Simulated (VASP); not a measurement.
# LaPb3 (Pm-3m) in VASP: a series of runs, part 2 of 2

VASP 6.6.1. Earlier steps stand in the parts before.

## Step 4: Single point, r2SCAN

POSCAR reads:

```
LaPb3
1.0
    5.0175054900      0.0000000000      0.0000000000
    0.0000000000      5.0175054900      0.0000000000
    0.0000000000      0.0000000000      5.0175054900
La Pb
1 3
Direct
    0.0000000000      0.0000000000      0.0000000000
    0.0000000000      0.5000000000      0.5000000000
    0.5000000000      0.0000000000      0.5000000000
    0.5000000000      0.5000000000      0.0000000000
```

INCAR.step1 reads:

```
SYSTEM = LaPb3
  PREC = Accurate
  ENCUT = 520
  ISMEAR = -1
  SIGMA = 0.1
  LREAL = .False.
  LASPH = .True.
  NELM = 80
  NBANDS = 34
  GGA = PE
  ALGO = Normal
  EDIFF = 1E-4
  LWAVE = .True.
  LCHARG = .False.
```

INCAR.step2 reads:

```
SYSTEM = LaPb3
  PREC = Accurate
  ENCUT = 520
  EDIFF = 1E-6
  ISMEAR = -1
  SIGMA = 0.1
  LREAL = .False.
  LASPH = .True.
  NELM = 80
  ALGO = Normal
  ISIF = 2
  LWAVE = .False.
  LCHARG = .True.
  METAGGA = R2SCAN
  LMIXTAU = .True.
  LELF = .True.
  LVHAR = .True.
  NBANDS = 34
  ISTART = 1
```

KPOINTS reads:

```
Automatic mesh
0
Gamma
  4 4 4
  0.5 0.5 0.5
```

Potentials or basis: VASP PAW PBE potentials, release 64 (La, Pb_d).

Started as:

```console
$ cat potpaw_PBE.64/La/POTCAR potpaw_PBE.64/Pb_d/POTCAR > POTCAR
$ cp INCAR.step1 INCAR
$ mpirun -np 1 vasp_std > vasp.out
$ cp INCAR.step2 INCAR
$ mpirun -np 1 vasp_std > vasp.out
```

OUTCAR:

```text
SYSTEM = LaPb3
   PREC = Accurate
   ENCUT = 520
   EDIFF = 1E-6
   ISMEAR = -1
   LREAL = .False.
   LASPH = .True.
   NELM = 80
   ISIF = 2
   METAGGA = R2SCAN
   ISTART = 1

 ion  position               nearest neighbor table
   1  0.000  0.000  0.000-   2 3.55   3 3.55   4 3.55   2 3.55   3 3.55   2 3.55   4 3.55   2 3.55
                             3 3.55   4 3.55   3 3.55   4 3.55
   2  0.000  0.500  0.500-   1 3.55   3 3.55   4 3.55   1 3.55   4 3.55   1 3.55   3 3.55   1 3.55
                             3 3.55   4 3.55   4 3.55   3 3.55
   3  0.500  0.000  0.500-   1 3.55   2 3.55   4 3.55   1 3.55   4 3.55   2 3.55   4 3.55   4 3.55
                             1 3.55   2 3.55   1 3.55   2 3.55
   4  0.500  0.500  0.000-   1 3.55   2 3.55   3 3.55   2 3.55   3 3.55   1 3.55   3 3.55   3 3.55
                             1 3.55   2 3.55   2 3.55   1 3.55

  LATTYP: Found a simple cubic cell.
 ALAT       =     5.0175054900

  Lattice vectors:

 A1 = (   5.0175054900,   0.0000000000,   0.0000000000)
 A2 = (   0.0000000000,   5.0175054900,   0.0000000000)
 A3 = (   0.0000000000,   0.0000000000,   5.0175054900)

Analysis of symmetry for initial positions (statically):
=====================================================================
 Subroutine PRICEL returns:
 Original cell was already a primitive cell.

 Routine SETGRP: Setting up the symmetry group for a
 simple cubic supercell.

 Subroutine GETGRP returns: Found 48 space group operations
 (whereof 48 operations were pure point group operations)
 out of a pool of 48 trial point group operations.

The static configuration has the point symmetry O_h .

Analysis of symmetry for dynamics (positions and initial velocities):
=====================================================================
 Subroutine PRICEL returns:
 Original cell was already a primitive cell.

 Routine SETGRP: Setting up the symmetry group for a
 simple cubic supercell.

 Subroutine GETGRP returns: Found 48 space group operations
 (whereof 48 operations were pure point group operations)
 out of a pool of 48 trial point group operations.

The dynamic configuration has the point symmetry O_h .

 Subroutine INISYM returns: Found 48 space group operations
 (whereof 48 operations are pure point group operations),
 and found     1 'primitive' translations

----------------------------------------------------------------------------------------

                                     Primitive cell

  volume of cell :     126.3175

  direct lattice vectors                    reciprocal lattice vectors
     5.017505490  0.000000000  0.000000000     0.199302223  0.000000000  0.000000000
     0.000000000  5.017505490  0.000000000     0.000000000  0.199302223  0.000000000
     0.000000000  0.000000000  5.017505490     0.000000000  0.000000000  0.199302223

  length of vectors
     5.017505490  5.017505490  5.017505490     0.199302223  0.199302223  0.199302223

  position of ions in fractional coordinates (direct lattice)
     0.000000000  0.000000000  0.000000000
     0.000000000  0.500000000  0.500000000
     0.500000000  0.000000000  0.500000000
     0.500000000  0.500000000  0.000000000

  ion indices of the primitive-cell ions
   primitive index   ion index
                 1           1
                 2           2
                 3           3
                 4           4

----------------------------------------------------------------------------------------

 KPOINTS: Automatic mesh

Automatic generation of k-mesh.
 Grid dimensions read from file:
 generate k-points for:    4    4    4

 Generating k-lattice:

  Cartesian coordinates                     Fractional coordinates (reciprocal lattice)
     0.049825556  0.000000000  0.000000000     0.250000000  0.000000000  0.000000000
     0.000000000  0.049825556  0.000000000     0.000000000  0.250000000  0.000000000
     0.000000000  0.000000000  0.049825556     0.000000000  0.000000000  0.250000000

  Length of vectors
     0.049825556  0.049825556  0.049825556

  Shift w.r.t. Gamma in fractional coordinates (k-lattice)
     0.500000000  0.500000000  0.500000000

 Subroutine IBZKPT returns following result:
 ===========================================

 Found      4 irreducible k-points:

 Following reciprocal coordinates:
            Coordinates               Weight
  0.125000  0.125000  0.125000      8.000000
  0.375000  0.125000  0.125000     24.000000
  0.375000  0.375000  0.125000     24.000000
  0.375000  0.375000  0.375000      8.000000
   k-points           NKPTS =      4   k-points in BZ     NKDIM =      4   number of bands    NBANDS=     34
   number of dos      NEDOS =    301   number of ions     NIONS =      4
   total plane-waves  NPLWV =  64000
   dimension x,y,z NGX =    40 NGY =   40 NGZ =   40
   dimension x,y,z NGXF=    80 NGYF=   80 NGZF=   80
   ions per type =               1   3
   NGX,Y,Z   is equivalent  to a cutoff of  13.25, 13.25, 13.25 a.u.
   NGXF,Y,Z  is equivalent  to a cutoff of  26.51, 26.51, 26.51 a.u.
 SYSTEM =  LaPb3
   PREC   = accura    normal or accurate (medium, high low for compatibility)
   ISTART =      1    job   : 0-new  1-cont  2-samecut
   ICHARG =      0    charge: 1-file 2-atom 10-const
   ISPIN  =      1    spin polarized calculation?
   LNONCOLLINEAR =      F non collinear calculations
   LSORBIT =      F    spin-orbit coupling
   LASPH  =      T    aspherical Exc in radial PAW
   ENCUT  =  520.0 eV  38.22 Ry    6.18 a.u.   9.33  9.33  9.33*2*pi/ulx,y,z
   NELM   =     80;   NELMIN=  2; NELMDL=  0     # of ELM steps
   EDIFF  = 0.1E-05   stopping-criterion for ELM
   LREAL  =      F    real-space projection
   EDIFFG = 0.1E-04   stopping-criterion for IOM
   NSW    =      0    number of steps for IOM
   IBRION =     -1    ionic relax: 0-MD 1-quasi-New 2-CG
   NFREE  =      0    steps in history (QN), initial steepest desc. (CG)
   ISIF   =      2    stress and relaxation
   ISYM   =      2    0-nonsym 1-usesym 2-fastsym
   POTIM  = 0.5000    time-step for ionic-motion
   TEBEG  =    0.0;   TEEND  =   0.0 temperature during run
   PSTRESS=    0.0 pullay stress
   NELECT =      53.0000    total number of electrons
   NUPDOWN=      -1.0000    fix difference up-down
   EMIN   =  10.00;   EMAX   =-10.00  energy-range for DOS
   EFERMI =   0.00;   METHOD = LEGACY
   ISMEAR =    -1;   SIGMA  =   0.10  broadening in eV -4-tet -1-fermi 0-gaus
   EFERMI_NEDOS =   21; number of points for ismear=-14 and -15
   IALGO  =     38    algorithm
   IMIX   =      4    mixing-type and parameters
     AMIX     =   0.40;   BMIX     =  1.00
     AMIX_MAG =   1.60;   BMIX_MAG =  1.00
  volume/ion in A,a.u.               =      31.58       213.11
  Fermi-wavevector in a.u.,A,eV,Ry     =   1.225591  2.316031 20.436951  1.502074
  Thomas-Fermi vector in A             =   2.360623
   LORBIT       =      0    0 simple, 1 ext, 2 COOP (PROOUT), +10 PAW based schemes
   METAGGA = R2SCAN    functional components
   LHFCALC =     F    Hartree Fock is set to
   AEXX    =    0.0000 exact exchange contribution
   IVDW    =     0    specifies the selected vdW correction
   LEPSILON=     F    determine dielectric tensor
   LRPA    =     F    only Hartree local field effects (RPA)
 non-spin polarized calculation
  energy-cutoff  :      520.00
  volume of cell :      126.32
 maximum number of plane-waves:      3401
 NGX is ok and might be reduce to    40
   NGX = 19   NGY = 19   NGZ = 19

 number of electron      53.0000012 magnetization

 Free energy of the ion-electron system (eV)
  ---------------------------------------------------
  ext. energy  EPLUGINS =         0.00000000
  ---------------------------------------------------
  free energy    TOTEN  =      -200.85576544 eV

  energy without entropy =     -200.78255558  energy(sigma->0) =     -200.81916051

 E-fermi :   7.5897     XC(G=0): -10.7960

 val. band max:        7.4337699992   @ k =   0.3750   0.3750   0.1250
 cond. band min:       7.7452282100   @ k =   0.3750   0.1250   0.1250
 fundamental gap:      0.3114582109
 Fermi energy:         7.5896720223

 k-point     1 :       0.1250    0.1250    0.1250
  band No.  band energies     occupation
      1     -26.9103      2.00000
      2     -10.3480      2.00000
      3     -10.2523      2.00000
      4     -10.2523      2.00000
      5     -10.0041      2.00000
      6      -9.9864      2.00000
[... 137 lines left out ...]
     33       9.5121      0.00000
     34       9.9812      0.00000

------------------------ aborting loop because EDIFF is reached ----------------------------------------

  FORCE on cell =-STRESS in cart. coord.  units (eV):
  Direction    XX          YY          ZZ          XY          YZ          ZX
  --------------------------------------------------------------------------------------
  -------------------------------------------------------------------------------------
  Total       -1.7093921     -1.7093921     -1.7093921      0.0000000     -0.0000000      0.0000000
  in kB      -21.6814697    -21.6814697    -21.6814697      0.0000000     -0.0000000      0.0000000
  external PRESSURE =     -21.6814697 kB  Pullay stress =       0.0000000 kB

 VOLUME and BASIS-vectors are now :
 -----------------------------------------------------------------------------
  energy-cutoff  :      520.00
  volume of cell :      126.32
      direct lattice vectors                 reciprocal lattice vectors
     5.017505490  0.000000000  0.000000000     0.199302223  0.000000000  0.000000000
     0.000000000  5.017505490  0.000000000     0.000000000  0.199302223  0.000000000
     0.000000000  0.000000000  5.017505490     0.000000000  0.000000000  0.199302223

 POSITION                                       TOTAL-FORCE (eV/Angst)
 -----------------------------------------------------------------------------------
      0.00000      0.00000      0.00000         0.000000      0.000000      0.000000
      0.00000      2.50875      2.50875         0.000000      0.000000      0.000000
      2.50875      0.00000      2.50875         0.000000      0.000000      0.000000
      2.50875      2.50875      0.00000         0.000000      0.000000      0.000000
 -----------------------------------------------------------------------------------
    total drift:                                0.000000     -0.000000     -0.000000

  FREE ENERGIE OF THE ION-ELECTRON SYSTEM (eV)
  ---------------------------------------------------
  free  energy   TOTEN  =      -200.8557654425 eV

  energy  without entropy=     -200.7825555796  energy(sigma->0) =     -200.81916051
```

Wall time 2 min (1 thread of Intel Xeon Platinum 8488C (Sapphire Rapids), shared host); peak memory 0.27 GiB.

What came out:

```yaml
Free_energy: -200.8558 eV
Pressure: -2.2 GPa
Band_gap_on_the_k_mesh: zero (an odd number of electrons rules out a gap without spin polarisation)
```

Levels at points of the mesh, in eV from the Fermi level:
| k point | band 24 | band 25 | band 26 | band 27 | band 28 | band 29 |
| --- | --- | --- | --- | --- | --- | --- |
| (0.12, 0.12, 0.12) | -1.68 | -1.68 | -0.51 | -0.51 | 1.03 | 1.74 |

Caveat: the PAW data sets were made with another functional, which shifts forces and pressure a little; spin-orbit coupling is left out, which moves the levels of the heavy elements.

## Step 5: Single point, r2SCAN

POSCAR is that of step 4.

INCAR.step1 reads:

```
SYSTEM = LaPb3
PREC     = Accurate       ! precision mode
ENCUT    = 520            ! plane-wave cutoff, eV
ISMEAR   = -1             ! smearing method
SIGMA    = 0.1            ! smearing width, eV
LREAL    = .FALSE.        ! projectors in reciprocal space
LASPH    = .TRUE.         ! aspherical terms in the spheres
NELM     = 100            ! most SCF steps
NBANDS   = 34             ! bands
GGA      = PE             ! functional
ALGO     = Normal         ! electronic algorithm
EDIFF    = 1E-4           ! SCF threshold, eV
LWAVE    = .TRUE.         ! write WAVECAR
LCHARG   = .FALSE.        ! write CHGCAR
```

INCAR.step2 reads:

```
SYSTEM = LaPb3
PREC     = Accurate       ! precision mode
ENCUT    = 520            ! plane-wave cutoff, eV
EDIFF    = 1E-7           ! SCF threshold, eV
ISMEAR   = -1             ! smearing method
SIGMA    = 0.1            ! smearing width, eV
LREAL    = .FALSE.        ! projectors in reciprocal space
LASPH    = .TRUE.         ! aspherical terms in the spheres
NELM     = 100            ! most SCF steps
ALGO     = Normal         ! electronic algorithm
ISIF     = 2              ! what is computed and relaxed
LWAVE    = .FALSE.        ! write WAVECAR
LCHARG   = .FALSE.        ! write CHGCAR
METAGGA  = R2SCAN         ! meta-GGA
LMIXTAU  = .TRUE.       
NBANDS   = 34             ! bands
ISTART   = 1
```

KPOINTS reads:

```
Automatic mesh
0
G
  4 4 4
  0 0 0
```

Started as:

```console
$ cat potpaw_PBE.64/La/POTCAR potpaw_PBE.64/Pb_d/POTCAR > POTCAR
$ cp INCAR.step1 INCAR
$ mpirun -np 1 vasp_std > vasp.out
$ cp INCAR.step2 INCAR
$ mpirun -np 1 vasp_std > vasp.out
```

Wall time 4 min (1 thread of Intel Xeon Platinum 8488C (Sapphire Rapids), shared host); peak memory 0.28 GiB.

It converged, with:

```
Free energy            : -200.6913 eV
Pressure               : -1.6 GPa
Band gap on the k mesh : zero (an odd number of electrons rules out a gap without spin polarisation)
```

Levels at points of the mesh, in eV from the Fermi level:
| k point | band 22 | band 23 | band 24 | band 25 | band 26 | band 27 | band 28 | band 29 | band 30 | band 31 |
| --- | --- | --- | --- | --- | --- | --- | --- | --- | --- | --- |
| (0.00, 0.00, 0.00) | -7.17 | -2.41 | -2.41 | -2.41 | 0.86 | 0.86 | 0.86 | 1.64 | 1.64 | 1.77 |
| (0.50, 0.00, 0.00) | -6.92 | -2.34 | -2.34 | -1.61 | -0.30 | 0.04 | 0.04 | 0.94 | 1.84 | 1.84 |
| (0.50, 0.50, 0.00) | -8.63 | -3.89 | -1.27 | -1.27 | -1.01 | 0.28 | 0.28 | 0.28 | 1.83 | 1.83 |
| (0.50, 0.50, 0.50) | -8.63 | -4.16 | -2.71 | -2.71 | -2.71 | 1.72 | 1.72 | 1.72 | 1.85 | 1.85 |

Caveat: the PAW data sets were made with another functional, which shifts forces and pressure a little; spin-orbit coupling is left out, which moves the levels of the heavy elements.

## Step 6: Summary

| k mesh | smearing | gap on the mesh (eV) | pressure (GPa) |
| --- | --- | --- | --- |
| 4 × 4 × 4 | fermi-dirac 0.1 eV | none | -1.6 |
| 4 × 4 × 4 | gaussian 0.005 eV | none | -1.6 |
| 4 × 4 × 4, shifted | fermi-dirac 0.1 eV | none | -2.2 |

Alike in all rows: task single point; level r2SCAN; potentials or basis VASP PAW PBE potentials, release 64 (La, Pb_d); no spin polarisation; cell as given; cutoff (eV) 520.

Caveats: the PAW data sets were made with another functional, which shifts forces and pressure a little; spin-orbit coupling is left out, which moves the levels of the heavy elements.

Total energies depend on the potentials used, so only differences within one code and one set of settings carry meaning.

The gap in the log of VASP goes by the Fermi energy; the results here count the filled bands.